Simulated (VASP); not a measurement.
A run of VASP 6.6.1 is set up as follows.

Contents of POSCAR:

```
NbRh
1.0
    2.8420000000      0.0000000000      0.0000000000
    0.0000000000      2.8420000000      0.0000000000
    0.0000000000      0.0000000000      3.8090000000
Rh Nb
1 1
Direct
    0.4875030000      0.5250370000      0.5291320000
   -0.0537120000      0.0129880000     -0.0332210000
```

INCAR.step1

```
PREC = Accurate
ENCUT = 520
EDIFF = 1E-6
ISMEAR = -5
SIGMA = 0.05
LREAL = False
LASPH = True
NELM = 100
ALGO = Fast
ISIF = 2
LWAVE = False
LCHARG = True
LNONCOLLINEAR = True
MAGMOM = 0 0 0 0 0 0
LSORBIT = True
GGA_COMPAT = False
LMAXMIX = 4
GGA = PE
IVDW = 2
NBANDS = 40
```

File KPOINTS.step1:

```
regular mesh
0
Gamma
  7 7 5
```

INCAR.step2

```
PREC = Accurate
ENCUT = 520
EDIFF = 1E-6
ISMEAR = -5
SIGMA = 0.05
LREAL = False
LASPH = True
NELM = 100
ALGO = Fast
ISIF = 2
LWAVE = False
LCHARG = False
LNONCOLLINEAR = True
MAGMOM = 0 0 0 0 0 0
LORBIT = 11
LSORBIT = True
GGA_COMPAT = False
LMAXMIX = 4
GGA = PE
IVDW = 2
NBANDS = 40
NEDOS = 2001
ICHARG = 11
```

The input KPOINTS.step2:

```
regular mesh
0
Gamma
  11 11 8
```

Potentials or basis: VASP PAW PBE potentials, release 54 (Rh_pv, Nb_sv).

The run is started by

```bash
$ cat potpaw_PBE.54/Rh_pv/POTCAR potpaw_PBE.54/Nb_sv/POTCAR > POTCAR
$ cp INCAR.step1 INCAR
$ cp KPOINTS.step1 KPOINTS
$ mpirun -np 1 vasp_ncl > vasp.out
$ cp INCAR.step2 INCAR
$ cp KPOINTS.step2 KPOINTS
$ mpirun -np 1 vasp_ncl > vasp.out
```

Q: Estimate the Hirshfeld charges.

A: Rh -0.08; Nb +0.08 e.

Q: What does it give for the dispersion energy per atom?

A: -1.091 eV.

The VASP run behind this (2 atoms in its input) took 40 min of wall time on one MPI rank of AMD EPYC 9R45 (Zen 5). The host was shared with other jobs, which can slow a run.
